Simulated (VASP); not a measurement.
# NaPH4O5 (Pna2_1) in VASP: electric field gradients with r2SCAN

Aim: the electric field gradients of NaPH4O5 with r2SCAN.

Program: VASP 6.6.1. These are calculated values, not measurements. Logs are shortened: lines on timing, memory, paths and dates and some standing lists are left out, and cuts for length are marked.

### 1 The cell of the first run

The structure is orthorhombic, space group Pna2_1 (No. 33). The conventional cell has a = 7.646 Å, b = 7.877 Å, c = 7.557 Å, α = 90.00°, β = 90.00°, γ = 90.00°. Within 4.2 Å of Na (site symmetry 1) lie 12 O at 2.39 to 4.13 Å and 14 H at 2.82 to 4.17 Å and 4 P at 3.56 to 3.70 Å and 2 Na at 3.79 Å. Within 1.3 Å of H (site symmetry 1) lie 1 O at 0.99 Å. Within 1.4 Å of H (site symmetry 1) lie 1 O at 1.03 Å. H (site symmetry 1) has 1 O at 0.98 Å within 1.3 Å. H (site symmetry 1) has 1 O at 1.02 Å within 1.4 Å. Within 2.0 Å of P (site symmetry 1) lie 4 O at 1.51 to 1.60 Å. O (site symmetry 1) has 1 P at 1.51 Å and 1 H at 1.92 Å within 2.0 Å. Within 1.4 Å of O (site symmetry 1) lie 1 H at 1.02 Å.

### 2 Electric field gradients, r2SCAN

File POSCAR:

```
NaPH4O5
1.0
    7.6462880000      0.0000000000      0.0000000000
    0.0000000000      7.8771370000      0.0000000000
    0.0000000000      0.0000000000      7.5565280000
Na H P O
4 16 4 20
Direct
    0.5040750000      0.4855110000      0.9834800000
    0.9959250000      0.9855110000      0.4834800000
    0.0040750000      0.0144890000      0.9834800000
    0.4959250000      0.5144890000      0.4834800000
    0.1897710000      0.7283420000      0.2115160000
    0.8102290000      0.2716580000      0.7115160000
    0.7843740000      0.3391730000      0.3412430000
    0.2843740000      0.1608270000      0.3412430000
    0.2766170000      0.9050530000      0.2279830000
    0.3102290000      0.2283420000      0.7115160000
    0.2233830000      0.4050530000      0.7279830000
    0.9482180000      0.6033910000      0.4638130000
    0.7233830000      0.0949470000      0.7279830000
    0.5517820000      0.1033910000      0.9638130000
    0.6897710000      0.7716580000      0.2115160000
    0.0517820000      0.3966090000      0.9638130000
    0.7156260000      0.8391730000      0.8412430000
    0.7766170000      0.5949470000      0.2279830000
    0.2156260000      0.6608270000      0.8412430000
    0.4482180000      0.8966090000      0.4638130000
    0.3800100000      0.8786710000      0.7454690000
    0.1199900000      0.3786710000      0.2454690000
    0.8800100000      0.6213290000      0.7454690000
    0.6199900000      0.1213290000      0.2454690000
    0.7729610000      0.0004030000      0.2354230000
    0.5706970000      0.1970860000      0.0555460000
    0.1617710000      0.8509420000      0.2123880000
    0.8377070000      0.7872880000      0.8564230000
    0.2270390000      0.9995970000      0.7354230000
    0.0480270000      0.5464940000      0.8270160000
    0.3382290000      0.3509420000      0.7123880000
    0.0706970000      0.3029140000      0.0555460000
    0.8382290000      0.1490580000      0.7123880000
    0.2729610000      0.4995970000      0.2354230000
    0.9519730000      0.4535060000      0.3270160000
    0.7270390000      0.5004030000      0.7354230000
    0.5480270000      0.9535060000      0.8270160000
    0.3377070000      0.7127120000      0.8564230000
    0.9293030000      0.6970860000      0.5555460000
    0.1622930000      0.2127120000      0.3564230000
    0.4293030000      0.8029140000      0.5555460000
    0.6617710000      0.6490580000      0.2123880000
    0.6622930000      0.2872880000      0.3564230000
    0.4519730000      0.0464940000      0.3270160000
```

File INCAR.step1:

```
SYSTEM = NaPH4O5
  ALGO = Normal
  EDIFF = 1E-4
  ENCUT = 520
  GGA = PE
  ISMEAR = -1
  LASPH = .True.
  LCHARG = .False.
  LREAL = Auto
  LWAVE = .True.
  NBANDS = 120
  NELM = 100
  PREC = Accurate
  SIGMA = 0.02
```

File INCAR.step2:

```
SYSTEM = NaPH4O5
  ALGO = Normal
  EDIFF = 1E-8
  ENCUT = 520
  ISIF = 2
  ISMEAR = -1
  ISTART = 1
  LASPH = .True.
  LCHARG = .False.
  LEFG = .True.
  LMIXTAU = .True.
  LREAL = Auto
  LWAVE = .False.
  METAGGA = R2SCAN
  NBANDS = 120
  NELM = 100
  PREC = Accurate
  SIGMA = 0.02
```

File KPOINTS:

```
k-points
0
Gamma
  3 3 3
  0 0 0
```

Potentials or basis: VASP PAW PBE potentials, release 64 (Na_pv, H, P, O).

The run is started by

```bash
> cat potpaw_PBE.64/Na_pv/POTCAR potpaw_PBE.64/H/POTCAR potpaw_PBE.64/P/POTCAR potpaw_PBE.64/O/POTCAR > POTCAR
> cp INCAR.step1 INCAR
> mpirun -np 1 vasp_std > vasp.out
> cp INCAR.step2 INCAR
> mpirun -np 1 vasp_std > vasp.out
```

OUTCAR:

```text
SYSTEM = NaPH4O5
   EDIFF = 1E-8
   ENCUT = 520
   ISIF = 2
   ISMEAR = -1
   ISTART = 1
   LASPH = .True.
   LREAL = Auto
   METAGGA = R2SCAN
   NELM = 100
   PREC = Accurate

 ion  position               nearest neighbor table
   1  0.504  0.486  0.983-
   2  0.996  0.986  0.483-
   3  0.004  0.014  0.983-
   4  0.496  0.514  0.483-
   5  0.190  0.728  0.212-  27 0.99
   6  0.810  0.272  0.712-  33 0.99
   7  0.784  0.339  0.341-  43 1.03
   8  0.284  0.161  0.341-  40 1.03
   9  0.277  0.905  0.228-  27 0.98
  10  0.310  0.228  0.712-  31 0.99
[... 20 lines left out ...]
  31  0.338  0.351  0.712-  11 0.98  10 0.99
  32  0.071  0.303  0.056-  16 1.02  22 1.60
  33  0.838  0.149  0.712-  13 0.98   6 0.99
  34  0.273  0.500  0.235-  22 1.51
  35  0.952  0.454  0.327-  22 1.54
  36  0.727  0.500  0.735-  23 1.51
  37  0.548  0.954  0.827-  21 1.54
  38  0.338  0.713  0.856-  19 1.03  21 1.59
  39  0.929  0.697  0.556-  12 1.02  23 1.60
  40  0.162  0.213  0.356-   8 1.03  22 1.59
  41  0.429  0.803  0.556-  20 1.02  21 1.60
  42  0.662  0.649  0.212-  18 0.98  15 0.99
  43  0.662  0.287  0.356-   7 1.03  24 1.59
  44  0.452  0.046  0.327-  24 1.54

  LATTYP: Found a simple orthorhombic cell.
 ALAT       =     7.5565280000
 B/A-ratio  =     1.0118784712
 C/A-ratio  =     1.0424280834

  Lattice vectors:

 A1 = (   0.0000000000,   0.0000000000,   7.5565280000)
 A2 = (   7.6462880000,   0.0000000000,   0.0000000000)
 A3 = (   0.0000000000,   7.8771370000,   0.0000000000)

Analysis of symmetry for initial positions (statically):
=====================================================================
 Subroutine PRICEL returns:
 Original cell was already a primitive cell.

 Routine SETGRP: Setting up the symmetry group for a
 simple orthorhombic supercell.

 Subroutine GETGRP returns: Found  4 space group operations
 (whereof  1 operations were pure point group operations)
 out of a pool of  8 trial point group operations.

The static configuration has the point symmetry C_1 .
 The point group associated with its full space group is C_2v.

Analysis of symmetry for dynamics (positions and initial velocities):
=====================================================================
 Subroutine PRICEL returns:
 Original cell was already a primitive cell.

 Routine SETGRP: Setting up the symmetry group for a
 simple orthorhombic supercell.

 Subroutine GETGRP returns: Found  4 space group operations
 (whereof  1 operations were pure point group operations)
 out of a pool of  8 trial point group operations.

The dynamic configuration has the point symmetry C_1 .
 The point group associated with its full space group is C_2v.

 Subroutine INISYM returns: Found  4 space group operations
 (whereof  1 operations are pure point group operations),
 and found     1 'primitive' translations

----------------------------------------------------------------------------------------

                                     Primitive cell

  volume of cell :     455.1362

  direct lattice vectors                    reciprocal lattice vectors
     7.646288000  0.000000000  0.000000000     0.130782414  0.000000000  0.000000000
     0.000000000  7.877137000  0.000000000     0.000000000  0.126949677  0.000000000
     0.000000000  0.000000000  7.556528000     0.000000000  0.000000000  0.132335909

  length of vectors
     7.646288000  7.877137000  7.556528000     0.130782414  0.126949677  0.132335909

  position of ions in fractional coordinates (direct lattice)
     0.504075000  0.485511000  0.983480000
[... 142 lines left out ...]
   LASPH  =      T    aspherical Exc in radial PAW
   ENCUT  =  520.0 eV  38.22 Ry    6.18 a.u.  14.22 14.65 14.05*2*pi/ulx,y,z
   NELM   =    100;   NELMIN=  2; NELMDL=  0     # of ELM steps
   EDIFF  = 0.1E-07   stopping-criterion for ELM
   LREAL  =      T    real-space projection
   EDIFFG = 0.1E-06   stopping-criterion for IOM
   NSW    =      0    number of steps for IOM
   IBRION =     -1    ionic relax: 0-MD 1-quasi-New 2-CG
   NFREE  =      0    steps in history (QN), initial steepest desc. (CG)
   ISIF   =      2    stress and relaxation
   ISYM   =      2    0-nonsym 1-usesym 2-fastsym
   POTIM  = 0.5000    time-step for ionic-motion
   TEBEG  =    0.0;   TEEND  =   0.0 temperature during run
   PSTRESS=    0.0 pullay stress
   NELECT =     184.0000    total number of electrons
   NUPDOWN=      -1.0000    fix difference up-down
   EMIN   =  10.00;   EMAX   =-10.00  energy-range for DOS
   EFERMI =   0.00;   METHOD = LEGACY
   ISMEAR =    -1;   SIGMA  =   0.02  broadening in eV -4-tet -1-fermi 0-gaus
   EFERMI_NEDOS =   21; number of points for ismear=-14 and -15
   IALGO  =     38    algorithm
   IMIX   =      4    mixing-type and parameters
     AMIX     =   0.40;   BMIX     =  1.00
     AMIX_MAG =   1.60;   BMIX_MAG =  1.00
  volume/ion in A,a.u.               =      10.34        69.80
  Fermi-wavevector in a.u.,A,eV,Ry     =   1.210506  2.287525 19.936958  1.465325
  Thomas-Fermi vector in A             =   2.346051
   LORBIT       =      0    0 simple, 1 ext, 2 COOP (PROOUT), +10 PAW based schemes
   METAGGA = R2SCAN    functional components
   LHFCALC =     F    Hartree Fock is set to
   AEXX    =    0.0000 exact exchange contribution
   IVDW    =     0    specifies the selected vdW correction
   LEPSILON=     F    determine dielectric tensor
   LRPA    =     F    only Hartree local field effects (RPA)
 non-spin polarized calculation
  energy-cutoff  :      520.00
  volume of cell :      455.14
 maximum number of plane-waves:     12286
 NGX is ok and might be reduce to    60
   NGX = 29   NGY = 29   NGZ = 29

 number of electron     183.9999961 magnetization

 Free energy of the ion-electron system (eV)
  ---------------------------------------------------
  ext. energy  EPLUGINS =         0.00000000
  ---------------------------------------------------
  free energy    TOTEN  =      -299.21924884 eV

  energy without entropy =     -299.21924884  energy(sigma->0) =     -299.21924884

 E-fermi :  -0.8853     XC(G=0):  -9.0153

 val. band max:       -1.4467890214   @ k =   0.0000   0.0000   0.0000
 cond. band min:       4.3558960308   @ k =   0.0000   0.0000   0.0000
 fundamental gap:      5.8026850522
 Fermi energy:        -0.8852848707

 k-point     1 :       0.0000    0.0000    0.0000
  band No.  band energies     occupation
      1     -22.9874      2.00000
      2     -22.8515      2.00000
      3     -22.7412      2.00000
      4     -22.6811      2.00000
      5     -22.3537      2.00000
      6     -22.3520      2.00000
[... 845 lines left out ...]
    103       8.6001      0.00000
    104       8.6823      0.00000
 [bands above 104 left out]

------------------------ aborting loop because EDIFF is reached ----------------------------------------

  FORCE on cell =-STRESS in cart. coord.  units (eV):
  Direction    XX          YY          ZZ          XY          YZ          ZX
  --------------------------------------------------------------------------------------
  -------------------------------------------------------------------------------------
  Total      -13.0716563    -13.2336953    -10.5220209      0.0000000      0.0000000      0.0000000
  in kB      -46.0150455    -46.5854576    -37.0397797      0.0000000      0.0000000      0.0000000
  external PRESSURE =     -43.2134276 kB  Pullay stress =       0.0000000 kB

 VOLUME and BASIS-vectors are now :
 -----------------------------------------------------------------------------
  energy-cutoff  :      520.00
  volume of cell :      455.14
      direct lattice vectors                 reciprocal lattice vectors
     7.646288000  0.000000000  0.000000000     0.130782414  0.000000000  0.000000000
     0.000000000  7.877137000  0.000000000     0.000000000  0.126949677  0.000000000
     0.000000000  0.000000000  7.556528000     0.000000000  0.000000000  0.132335909

 POSITION                                       TOTAL-FORCE (eV/Angst)
 -----------------------------------------------------------------------------------
      3.85430      3.82444      7.43169        -0.006328      0.001952     -0.034108
      7.61513      7.76301      3.65343         0.006328      0.001952     -0.034108
      0.03116      0.11413      7.43169        -0.006328     -0.001952     -0.034108
      3.79199      4.05270      3.65343         0.006328     -0.001952     -0.034108
      1.45104      5.73725      1.59833        -0.064246      0.400792      0.002061
      6.19524      2.13989      5.37659         0.064246     -0.400792      0.002061
[... 36 lines left out ...]
      5.06408      2.26301      2.69332         0.195921     -0.293754     -0.342423
      3.45592      0.36624      2.47111         0.549619      0.260500     -0.257159
 -----------------------------------------------------------------------------------
    total drift:                                0.000000      0.000000     -0.008546

  FREE ENERGIE OF THE ION-ELECTRON SYSTEM (eV)
  ---------------------------------------------------
  free  energy   TOTEN  =      -299.2192488381 eV

  energy  without entropy=     -299.2192488381  energy(sigma->0) =     -299.21924884

 Electric field gradients (V/A^2)
---------------------------------------------------------------------
 ion       V_xx      V_yy      V_zz      V_xy      V_xz      V_yz
---------------------------------------------------------------------
   1       5.216    -3.605    -1.611     2.094    -0.374    -1.069
   2       5.216    -3.605    -1.611    -2.094     0.374    -1.069
   3       5.216    -3.605    -1.611    -2.094    -0.374     1.069
   4       5.216    -3.605    -1.611     2.094     0.374     1.069
   5     -13.036    31.917   -18.880    -8.282     0.334     0.928
   6     -13.036    31.917   -18.880    -8.282    -0.334    -0.928
[... 36 lines left out ...]
  43      28.397    27.637   -56.034    74.585    -2.106    66.506
  44      50.391   -18.054   -32.338    34.871   -44.650   -25.606
---------------------------------------------------------------------

 Electric field gradients after diagonalization (V/A^2)
 (convention: |V_zz| > |V_xx| > |V_yy|)
----------------------------------------------------------------------
 ion       V_xx      V_yy      V_zz     asymmetry (V_yy - V_xx)/ V_zz
----------------------------------------------------------------------
   1      -4.411    -1.327     5.737       0.538
   2      -4.411    -1.327     5.737       0.538
   3      -4.411    -1.327     5.737       0.538
   4      -4.411    -1.327     5.737       0.538
   5     -18.949   -14.459    33.408       0.134
   6     -18.949   -14.459    33.408       0.134
[... 36 lines left out ...]
  43    -105.835    -9.890   115.725       0.829
  44     -55.694   -31.267    86.961       0.281
----------------------------------------------------------------------

           NMR quadrupolar parameters

 Cq : quadrupolar parameter    Cq=e*Q*V_zz/h
 eta: asymmetry parameters     (V_yy - V_xx)/ V_zz
 Q  : nuclear electric quadrupole moment in mb (millibarn)
----------------------------------------------------------------------
 ion       Cq(MHz)       eta       Q (mb)
----------------------------------------------------------------------
   1       0.014       0.538       1.000
   2       0.014       0.538       1.000
   3       0.014       0.538       1.000
   4       0.014       0.538       1.000
   5       0.081       0.134       1.000
   6       0.081       0.134       1.000
[... 36 lines left out ...]
  43       0.280       0.829       1.000
  44       0.210       0.281       1.000
----------------------------------------------------------------------
```

Run time: 29 min. Hardware: 1 thread of Intel Xeon 6975P-C (Granite Rapids), shared host; peak memory 0.68 GiB.

Results:

```yaml
Free_energy: -299.2192 eV
Pressure: -4.3 GPa
Largest_force: 0.731 eV/Å
Band_gap_on_the_k_mesh: 5.80 eV
Largest_electric_field_gradient_by_atom: Na +5.7; H +33.4, +21.2, +35.6, +21.9 (each value once); P -43.6; O +78.6, +109.9, -140.4, +115.7, +87.0 (each value once) V/Å²
```

Forces in eV/Å, atoms in the order of the input:
```
Na  -0.006  0.002 -0.034
Na   0.006  0.002 -0.034
Na  -0.006 -0.002 -0.034
Na   0.006 -0.002 -0.034
H   -0.064  0.401  0.002
H    0.064 -0.401  0.002
H   -0.308 -0.128  0.048
H   -0.308  0.128  0.048
H   -0.349 -0.145 -0.046
H    0.064  0.401  0.002
H    0.349 -0.145 -0.046
H   -0.059  0.233  0.237
H    0.349  0.145 -0.046
H    0.059  0.233  0.237
H   -0.064 -0.401  0.002
H    0.059 -0.233  0.237
H    0.308 -0.128  0.048
H   -0.349  0.145 -0.046
H    0.308  0.128  0.048
H   -0.059 -0.233  0.237
P    0.016  0.023  0.042
P   -0.016  0.023  0.042
P    0.016 -0.023  0.042
P   -0.016 -0.023  0.042
O   -0.547  0.483  0.040
O    0.076 -0.468  0.258
O    0.413 -0.183  0.054
O   -0.196 -0.294 -0.342
O    0.547 -0.483  0.040
O   -0.550  0.261 -0.257
O   -0.413 -0.183  0.054
O    0.076  0.468  0.258
O   -0.413  0.183  0.054
O   -0.547 -0.483  0.040
O    0.550 -0.261 -0.257
O    0.547  0.483  0.040
O   -0.550 -0.261 -0.257
O   -0.196  0.294 -0.342
O   -0.076 -0.468  0.258
O    0.196  0.294 -0.342
O   -0.076  0.468  0.258
O    0.413  0.183  0.054
O    0.196 -0.294 -0.342
O    0.550  0.261 -0.257
```

Stress tensor (GPa, compression positive):
```
-4.60  0.00  0.00
 0.00 -4.66  0.00
 0.00  0.00 -3.70
```

Electric field gradients, principal values (V/Å²):
| atom | least | middle | greatest (by size) |
| --- | --- | --- | --- |
| 1 Na | -1.327 | -4.411 | 5.737 |
| 2 Na | -1.327 | -4.411 | 5.737 |
| 3 Na | -1.327 | -4.411 | 5.737 |
| 4 Na | -1.327 | -4.411 | 5.737 |
| 5 H | -14.459 | -18.949 | 33.408 |
| 6 H | -14.459 | -18.949 | 33.408 |
| 7 H | -9.038 | -12.202 | 21.240 |
| 8 H | -9.038 | -12.202 | 21.240 |
| 9 H | -15.578 | -19.999 | 35.577 |
| 10 H | -14.459 | -18.949 | 33.408 |
| 11 H | -15.578 | -19.999 | 35.577 |
| 12 H | -9.531 | -12.360 | 21.891 |
| 13 H | -15.578 | -19.999 | 35.577 |
| 14 H | -9.531 | -12.360 | 21.891 |
| 15 H | -14.459 | -18.949 | 33.408 |
| 16 H | -9.531 | -12.360 | 21.891 |
| 17 H | -9.038 | -12.202 | 21.240 |
| 18 H | -15.578 | -19.999 | 35.577 |
| 19 H | -9.038 | -12.202 | 21.240 |
| 20 H | -9.531 | -12.360 | 21.891 |
| 21 P | 9.974 | 33.629 | -43.603 |
| 22 P | 9.974 | 33.629 | -43.603 |
| 23 P | 9.974 | 33.629 | -43.603 |
| 24 P | 9.974 | 33.629 | -43.603 |
| 25 O | -32.788 | -45.794 | 78.582 |
| 26 O | -0.968 | -108.890 | 109.858 |
| 27 O | 15.412 | 125.020 | -140.432 |
| 28 O | -9.890 | -105.835 | 115.725 |
| 29 O | -32.788 | -45.794 | 78.582 |
| 30 O | -31.267 | -55.694 | 86.961 |
| 31 O | 15.412 | 125.020 | -140.432 |
| 32 O | -0.968 | -108.890 | 109.858 |
| 33 O | 15.412 | 125.020 | -140.432 |
| 34 O | -32.788 | -45.794 | 78.582 |
| 35 O | -31.267 | -55.694 | 86.961 |
| 36 O | -32.788 | -45.794 | 78.582 |
| 37 O | -31.267 | -55.694 | 86.961 |
| 38 O | -9.890 | -105.835 | 115.725 |
| 39 O | -0.968 | -108.890 | 109.858 |
| 40 O | -9.890 | -105.835 | 115.725 |
| 41 O | -0.968 | -108.890 | 109.858 |
| 42 O | 15.412 | 125.020 | -140.432 |
| 43 O | -9.890 | -105.835 | 115.725 |
| 44 O | -31.267 | -55.694 | 86.961 |

Caveat: the cell stands under tension; without QUAD_EFG the Cq values of the log hold for a quadrupole moment of 1 mb, not for the nuclei; the PAW data sets were made with another functional, which shifts forces and pressure a little; an odd mesh through Γ misses points on the zone boundary, where band edges can lie.
